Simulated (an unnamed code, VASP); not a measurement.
# KMgF3: VASP beside the unnamed code

Wanted: the spread between two codes on one cell, functional and k mesh.

Method: plane waves, with VASP 6.6.1 beside it; single point at PBE and dielectric response at PBE, in the unnamed code.

**1. The starting structure**

Symmetry: Pm-3m, No. 221, cubic system. The conventional cell has a = 3.986 Å, b = 3.986 Å, c = 3.986 Å, α = 90.00°, β = 90.00°, γ = 90.00°. K has 12 F at 2.82 Å nearest. Mg has 6 F at 1.99 Å nearest. F has 2 Mg at 1.99 Å and 4 K at 2.82 Å nearest. Farther neighbours and most contacts between anions are not listed.

**2. The unnamed code: single point, PBE**

The unnamed code runs on its default PAW (the set named soft_2) files.

A single point gives forces, pressure and levels at one fixed geometry, so differences don't come from the geometry; what else differs is listed under the comparison.

input.yaml

```yaml
crystal:
  lattice:
    - [3.9859, 0.0, 0.0]
    - [0.0, 3.9859, 0.0]
    - [0.0, 0.0, 3.9859]
  atoms:
    - { symbol: K, position: [0.5, 0.5, 0.5] }
    - { symbol: Mg, position: [0.0, 0.0, 0.0] }
    - { symbol: F, position: [0.0, 0.0, 0.5] }
    - { symbol: F, position: [0.0, 0.5, 0.0] }
    - { symbol: F, position: [0.5, 0.0, 0.0] }
hamiltonian:
  xc: pbe
  pseudopotentials: { kind: paw }
kpoints:
  mp_grid: { grid: [6, 6, 6] }
scf:
  occupations: { method: gaussian, width: 0.05 }
  n_extra_bands: 5
output:
  forces: true
  stress: true
  eigenvalues: true
  write_density: true
  write_potential: true
  elf: true
  volumetric_format: npy
```

The run is started by

```bash
$ dft run input.yaml --threads 2 --pin off --max-ram 4608MiB --backend cpu --events-out ev --progress --plain --runs-dir out
```

Numbers of over 12 decimals in the logs are rounded to 6 here.

The log of the run:

```text
scf.n_extra_bands = 5 over 20 filled bands (N_el = 40.0): the run solves 25 bands
Engine: dft, aarch64-unknown-linux-gnu
Pseudopotentials: kind: paw
Pseudopotential: K, paw, valence charge 9, recommended cutoff 420 eV (normal), K.paw
Pseudopotential: Mg, paw, valence charge 10, recommended cutoff 420 eV (normal), Mg.paw
Pseudopotential: F, paw, valence charge 7, recommended cutoff 420 eV (normal), F.paw
Functional definition: PBE
  parameter kappa = 0.804
  parameter beta = 0.066725
  exchange = pbe_x(kappa = kappa, mu = beta*pi^2/3)
  correlation = pbe_c(beta = beta)
Crystal: 5 atoms, lattice volume = 63.326 Å³
Basis set: ecut = 420 eV, 1237 PW (Γ), exchange–correlation on 54×54×54 points (8 copies of the dense FFT grid, shifted against one another)
Bands: 25, of which v1, the nominal top of the filled ones, is band 20 counted from 1 (19 counted from 0)
Symmetry: 48 space group operations
Space group: Pm-3m (ITA 221), of the structure as read, at distance tolerance 4.0e-5 Å
k-points: 20 of 216
Non-local potential: K, projectors of the file, l = 0: 3, l = 1: 2, l = 2: 2
Non-local potential: Mg, projectors of the file, l = 0: 3, l = 1: 2, l = 2: 1
Non-local potential: F, projectors of the file, l = 0: 2, l = 1: 2, l = 2: 1
PAW form: soft (Blöchl's): semilocal exchange-correlation on the pseudo side does not see the compensation charge
PAW one-centre angular grid: K, 110 points (default); XC on 64 Gauss nodes
PAW one-centre angular grid: Mg, 110 points (default); XC on 64 Gauss nodes
PAW one-centre angular grid: F, 110 points (default); XC on 64 Gauss nodes
Initial density: superposition of atomic densities (neutral atoms: chi_scale 0, normalization atom), corrected by the library's trained network
Initial wavefunctions: pseudopotential atomic-orbital guess
Functional: x = pbe(κ = 0.804, μ = 0.219515), c = pbe(β = 0.066725)
SCF iter   1: F=—  HF=-5894.700078 eV  |F-HF|=—  |Δ(HF+E_count)|=         —  Δρ=4.80e-4  dr2=3.44e-5  ethr=1.77e-3  ⟨swp⟩=5.8  Hψ=2376  notcnv=0
preconditioner: auto → Resta (q_TF=auto, 2.527 Å⁻¹)  ε∞=2.9  [insulator: Δε(μ)=7.328 eV  Ē_g=19.231 eV  σ=0.050 eV  W_gap=1.00  n_scr=18 (ndim 8)  ℏωp=26.4 eV  f_vac=0.032  D(μ)=0.00/eV (n_scr^D=0)  ε∞_Penn≈2.9]
SCF iter   2: F=—  HF=-5894.699526 eV  |F-HF|=—  |Δ(HF+E_count)|=   5.51e-4  Δρ=3.07e-4  dr2=2.38e-5  ethr=8.59e-8  ⟨swp⟩=3.1  Hψ=1325  notcnv=0
SCF iter   3: F=—  HF=-5894.699645 eV  |F-HF|=—  |Δ(HF+E_count)|=   1.19e-4  Δρ=1.39e-4  dr2=5.84e-6  ethr=5.95e-8  ⟨swp⟩=2.0  Hψ=780  notcnv=0  defer=5
SCF iter   4: F=—  HF=-5894.699660 eV  |F-HF|=—  |Δ(HF+E_count)|=   1.46e-5  Δρ=4.38e-5  dr2=8.46e-7  ethr=1.46e-8  ⟨swp⟩=2.1  Hψ=769  notcnv=0  defer=5
SCF iter   5: F=—  HF=-5894.699661 eV  |F-HF|=—  |Δ(HF+E_count)|=   1.13e-6  Δρ=2.47e-5  dr2=2.59e-7  ethr=2.12e-9  ⟨swp⟩=2.1  Hψ=791  notcnv=0  defer=5
SCF iter   6: F=-5894.699661 eV  HF=-5894.699661 eV  |F-HF|=1.50e-9  |Δ(HF+E_count)|=   1.07e-8  Δρ=3.05e-6  dr2=4.45e-9  ethr=2.50e-10  ⟨swp⟩=10.8  Hψ=3453  notcnv=0
SCF 1 converged in 6 iterations: F = -5894.699661 eV  dr2 = 4.45e-9
  greatest PAW one-centre occupation: 1.000 electrons in one spin orbital (limit 2), on the Mg atom at site 1 (counted from 0), in its partial waves of l = 0
SCF converged after 6 iterations
Free energy (F): -5894.699661 eV
Harris-Foulkes:  -5894.699661 eV  (|F-HF|=1.50e-9)
Internal energy: -5894.699661 eV  (E = F + TS)
E sigma→0 (E₀):  -5894.699661 eV
Fermi energy:    6.518545 eV
--- Per-component energies (eV) ---
  E_band       = -499.945935
  E_kinetic    = 956.883781
  E_local      = -3733.150223  (includes V_loc(G=0)·N_el)
  E_nonlocal   = 327.932409
  E_hartree    = 1358.730166
  E_xc         = -407.271719
  E_vxc        = -513.984938  (∫ρ·V_xc dr)
  E_paw        = -1676.192707  (= ΣΔE_a)
  E_vpaw       = -255.091246  (= ΣTr[D̂ρ^β])
  E_aug_tail   = 0.006186  (compensation charges beyond the density's cutoff)
  E_ewald      = -2721.637555
  E_smearing   = -0.000000  (= −TS)
  E_closure    = -0.000000  (closes the sum)
  Σ components = -5894.699661   (vs F -5894.699661, Δ=0.00e0)
--- Forces (eV/Å), atoms counted from 1 ---
  atom   1  K      0.00000000     0.00000000     0.00000000
  atom   2  Mg    -0.00000000     0.00000000     0.00000000
  atom   3  F      0.00000000    -0.00000000     0.00000000
  atom   4  F      0.00000000     0.00000000     0.00000000
  atom   5  F     -0.00000000    -0.00000000     0.00000000
  max |Σ_I F_I| component: 4.02e-29 eV/Å
--- Stress (GPa, compression-positive) ---
        3.783558       0.000000       0.000000
        0.000000       3.783558       0.000000
        0.000000       0.000000       3.783558
  P = ⅓ Tr σ = 3.7836 GPa (37.836 kbar)
--- Band table (eV; the first three rows and the last of 20) ---
  k-point 0: bands = [... 16 lower, 2.2270, 2.5304, 2.5304, 2.5304, 10.1856, 12.9408, 12.9408, 15.0659, ... 1 higher]
  k-point 1: bands = [... 16 lower, 2.1708, 2.2739, 2.4776, 2.4776, 10.6666, 13.1827, 13.2273, 15.1884, ... 1 higher]
  k-point 2: bands = [... 16 lower, 2.0535, 2.0535, 2.3744, 2.3744, 11.8416, 13.6901, 13.6942, 15.4707, ... 1 higher]
  k-point 19: bands = [... 16 lower, 1.7428, 2.8511, 2.8511, 2.8511, 13.3132, 13.3132, 13.3132, 16.8149, ... 1 higher]
```

Wall time 2.7 s (2 threads of Arm Neoverse N1, shared host); peak memory 0.31 GiB; 4.8 s of CPU time.

Reading the cycles: dr2 is the Hartree energy of the density residual (eV), the measure of convergence; HF is the Harris–Foulkes estimate of the energy, which meets the free energy F at convergence.

The run ends at a pressure of 3.78 GPa.

**3. VASP: single point, PBE**

The same cell, functional, mesh and smearing now go to VASP, with its own data sets and cutoff.

Lines of VASP's logs that name or quote its potential files are left out.

INCAR

```
SYSTEM = KMgF3
PREC = Accurate
ENCUT = 520
EDIFF = 1E-07
NELM = 100
ISMEAR = 0
SIGMA = 0.05
LREAL = .FALSE.
ALGO = Normal
GGA = PE
NBANDS = 22
LORBIT = 11
LWAVE = .FALSE.
LCHARG = .FALSE.
KPAR = 4
```

POSCAR

```
KMgF3
1.0
    3.9859000000      0.0000000000      0.0000000000
    0.0000000000      3.9859000000      0.0000000000
    0.0000000000      0.0000000000      3.9859000000
K Mg F
1 1 3
Direct
    0.5000000000      0.5000000000      0.5000000000
    0.0000000000      0.0000000000      0.0000000000
    0.0000000000      0.0000000000      0.5000000000
    0.0000000000      0.5000000000      0.0000000000
    0.5000000000      0.0000000000      0.0000000000
```

KPOINTS

```
Automatic mesh
0
Gamma
6 6 6
0 0 0
```

The projector-augmented-wave data sets are K_sv, Mg and F (PBE family, release 64).

The run is started by

```bash
$ mpirun -np 4 vasp_std
```

The log of the run:

```text
[banner, memory and clock lines left out]
running    4 mpi-ranks, on    1 nodes
 distrk:  each k-point on    1 cores,    4 groups
 distr:  one band on    1 cores,    1 groups

 POSCAR found type information on POSCAR K MgF
 POSCAR found :  3 types and       5 ions
 LDA part: xc-table for (Slater+PW92), standard interpolation
 POSCAR, INCAR and KPOINTS ok, starting setup
 FFT: planning ... GRIDC
 FFT: planning ... GRID_SOFT
 FFT: planning ... GRID
 WAVECAR not read
 entering main loop
       N       E                     dE             d eps       ncg     rms          rms(c)
DAV:   1     0.226277106254E+03    0.22628E+03   -0.17582E+04   912   0.140E+03
DAV:   2    -0.152421810547E+02   -0.24152E+03   -0.23404E+03  1114   0.363E+02
DAV:   3    -0.260535149959E+02   -0.10811E+02   -0.10770E+02  1214   0.722E+01
DAV:   4    -0.266211103767E+02   -0.56760E+00   -0.56698E+00  1358   0.938E+00
DAV:   5    -0.266239644054E+02   -0.28540E-02   -0.28540E-02  1134   0.716E-01    0.901E+00
DAV:   6    -0.244202667058E+02    0.22037E+01   -0.80872E+00  1018   0.208E+01    0.391E+00
DAV:   7    -0.244141579001E+02    0.61088E-02   -0.24137E-01  1168   0.306E+00    0.241E+00
DAV:   8    -0.244148678409E+02   -0.70994E-03   -0.78195E-02  1066   0.270E+00    0.332E-01
DAV:   9    -0.244142001478E+02    0.66769E-03   -0.20819E-02  1120   0.102E+00    0.151E-01
DAV:  10    -0.244142785196E+02   -0.78372E-04   -0.18186E-03  1120   0.316E-01    0.770E-02
DAV:  11    -0.244142805110E+02   -0.19913E-05   -0.19287E-05  1104   0.333E-02    0.739E-02
DAV:  12    -0.244142835300E+02   -0.30191E-05   -0.20391E-05   922   0.377E-02    0.307E-02
DAV:  13    -0.244142807314E+02    0.27986E-05   -0.40278E-06  1084   0.223E-02    0.207E-02
DAV:  14    -0.244142769864E+02    0.37450E-05   -0.63812E-06  1012   0.186E-02    0.109E-02
DAV:  15    -0.244142763529E+02    0.63352E-06   -0.69250E-07  1200   0.608E-03    0.755E-03
DAV:  16    -0.244142756268E+02    0.72616E-06   -0.13607E-06  1012   0.966E-03    0.223E-03
DAV:  17    -0.244142755800E+02    0.46723E-07   -0.99414E-08   674   0.208E-03
   1 F= -.24414276E+02 E0= -.24414276E+02  d E =-.257962E-15
```

From OUTCAR (step 3):

```text
ion  position               nearest neighbor table
   1  0.500  0.500  0.500-   3 2.82   4 2.82   5 2.82   4 2.82   5 2.82   3 2.82   5 2.82   5 2.82
                             3 2.82   4 2.82   4 2.82   3 2.82   2 3.45   2 3.45   2 3.45   2 3.45
   2  0.000  0.000  0.000-   3 1.99   4 1.99   5 1.99   3 1.99   4 1.99   5 1.99   1 3.45   1 3.45
                             1 3.45   1 3.45   1 3.45   1 3.45   1 3.45   1 3.45
   3  0.000  0.000  0.500-   2 1.99   2 1.99   1 2.82   1 2.82   1 2.82   1 2.82
   4  0.000  0.500  0.000-   2 1.99   2 1.99   1 2.82   1 2.82   1 2.82   1 2.82
   5  0.500  0.000  0.000-   2 1.99   2 1.99   1 2.82   1 2.82   1 2.82   1 2.82

  LATTYP: Found a simple cubic cell.
 ALAT       =     3.9859000000

 Subroutine GETGRP returns: Found 48 space group operations
 (whereof 48 operations were pure point group operations)

The static configuration has the point symmetry O_h .

 Found     20 irreducible k-points:

   k-points           NKPTS =     20   k-points in BZ     NKDIM =     20   number of bands    NBANDS=     22

   dimension x,y,z NGX =    30 NGY =   30 NGZ =   30
   dimension x,y,z NGXF=    60 NGYF=   60 NGZF=   60

   ENCUT  =  520.0 eV  38.22 Ry    6.18 a.u.   7.41  7.41  7.41*2*pi/ulx,y,z

   NELECT =      32.0000    total number of electrons

 k-points in reciprocal lattice and weights: Automatic mesh
   0.00000000  0.00000000  0.00000000       0.005
   0.16666667  0.00000000  0.00000000       0.028
   0.33333333  0.00000000  0.00000000       0.028
   0.50000000  0.00000000  0.00000000       0.014
   0.16666667  0.16666667  0.00000000       0.056
   0.33333333  0.16666667  0.00000000       0.111
   0.50000000  0.16666667  0.00000000       0.056
   0.33333333  0.33333333  0.00000000       0.056
   0.50000000  0.33333333  0.00000000       0.056
[...]
0.50000000  0.50000000  0.33333333       0.028
   0.50000000  0.50000000  0.50000000       0.005

 average (electrostatic) potential at core
       1 -34.4580       2 -38.3393       3 -77.5017       4 -77.5017       5 -77.5017

 E-fermi :  -1.3322

 k-point     1 :       0.0000    0.0000    0.0000
  band No.  band energies     occupation
    ...
     12      -2.2230      2.00000
     13      -2.2230      2.00000
     14      -1.9237      2.00000
     15      -1.9237      2.00000
     16      -1.9237      2.00000
     17       5.7037      0.00000
     18       8.4800      0.00000
     19       8.4800      0.00000
     20      10.6359      0.00000
     21      10.6359      0.00000
    ...

 k-point     2 :       0.1667    0.0000    0.0000
  band No.  band energies     occupation
    ...
     12      -2.2792      2.00000
     13      -2.2792      2.00000
     14      -2.1811      2.00000
     15      -1.9767      2.00000
     16      -1.9767      2.00000
     17       6.1858      0.00000
     18       8.7246      0.00000
     19       8.7687      0.00000
     20      10.7634      0.00000
     21      10.7785      0.00000
    ...

 k-point     3 :       0.3333    0.0000    0.0000
  band No.  band energies     occupation
    ...
     12      -2.4086      2.00000
     13      -2.3979      2.00000
     14      -2.3979      2.00000
     15      -2.0796      2.00000
     16      -2.0796      2.00000
     17       7.3642      0.00000
     18       9.2292      0.00000
     19       9.2427      0.00000
     20      11.0595      0.00000
     21      11.0678      0.00000
    ...

  Total        1.3256228      1.3256228      1.3256228     -0.0000000      0.0000000     -0.0000000
  in kB       33.5390950     33.5390950     33.5390950     -0.0000000      0.0000000     -0.0000000
  external PRESSURE =      33.5390950 kB  Pullay stress =       0.0000000 kB

  energy-cutoff  :      520.00
  volume of cell :       63.33
      direct lattice vectors                 reciprocal lattice vectors
     3.985900000  0.000000000  0.000000000     0.250884367  0.000000000  0.000000000
     0.000000000  3.985900000  0.000000000     0.000000000  0.250884367  0.000000000
     0.000000000  0.000000000  3.985900000     0.000000000  0.000000000  0.250884367

 POSITION                                       TOTAL-FORCE (eV/Angst)
 -----------------------------------------------------------------------------------
      1.99295      1.99295      1.99295         0.000000      0.000000      0.000000
      0.00000      0.00000      0.00000         0.000000      0.000000      0.000000
      0.00000      0.00000      1.99295         0.000000      0.000000      0.000000
      0.00000      1.99295      0.00000         0.000000      0.000000      0.000000
      1.99295      0.00000      0.00000         0.000000      0.000000      0.000000
 -----------------------------------------------------------------------------------
    total drift:                                0.000000     -0.000000      0.000000

  FREE ENERGIE OF THE ION-ELECTRON SYSTEM (eV)
  ---------------------------------------------------
  free  energy   TOTEN  =       -24.4142755800 eV

  energy  without entropy=      -24.4142755800  energy(sigma->0) =      -24.41427558

 total charge
# of ion       s       p       d       tot
------------------------------------------
    1        1.956   5.595   0.028   7.580
    2        0.126   0.160   0.079   0.365
    3        1.731   4.411   0.000   6.141
    4        1.731   4.411   0.000   6.141
    5        1.731   4.411   0.000   6.141
--------------------------------------------------
tot          7.274  18.988   0.107  26.368

[... 3 further parts left out ...]
```

The run ends at a pressure of 3.35 GPa.

**4. Differences**

Known differences besides the potentials themselves: the data sets hold 40 valence electrons in the unnamed code (default PAW (the set named soft_2) files) and 32 in VASP; the cutoff is 420 eV in the unnamed code and 520 eV in VASP; VASP leaves aspherical gradient terms in its spheres out (LASPH is not set), the unnamed code keeps them. Total energies have different zeros and are not compared.

Both answers:

```tsv
quantity	unnamed code	VASP	difference
pressure (GPa)	3.78	3.35	+0.43
pressure without the unnamed code's Pulay correction (GPa)	3.27	3.35	-0.09
gap on the k mesh (eV)	7.334	7.303	+0.031
```

A gap on the mesh is an upper bound, since the band edges may lie between its points. The unnamed code's pressure holds a Pulay correction of 0.52 GPa; VASP's holds none.

(Continued in part 2 of 2.)

[Lines on the potential files, build, host, timing and source positions are cut from VASP's logs without a mark.]

[Logs are printed without paths, hosts, clocks, repeated set-up lines and the standing remarks that a program may print on its own settings, such as how far it seeks lower states.]

[Hosts, paths, dates, database ids (printed as entryN), source tags and the programs' standing remarks are cut or masked in the printed files.]
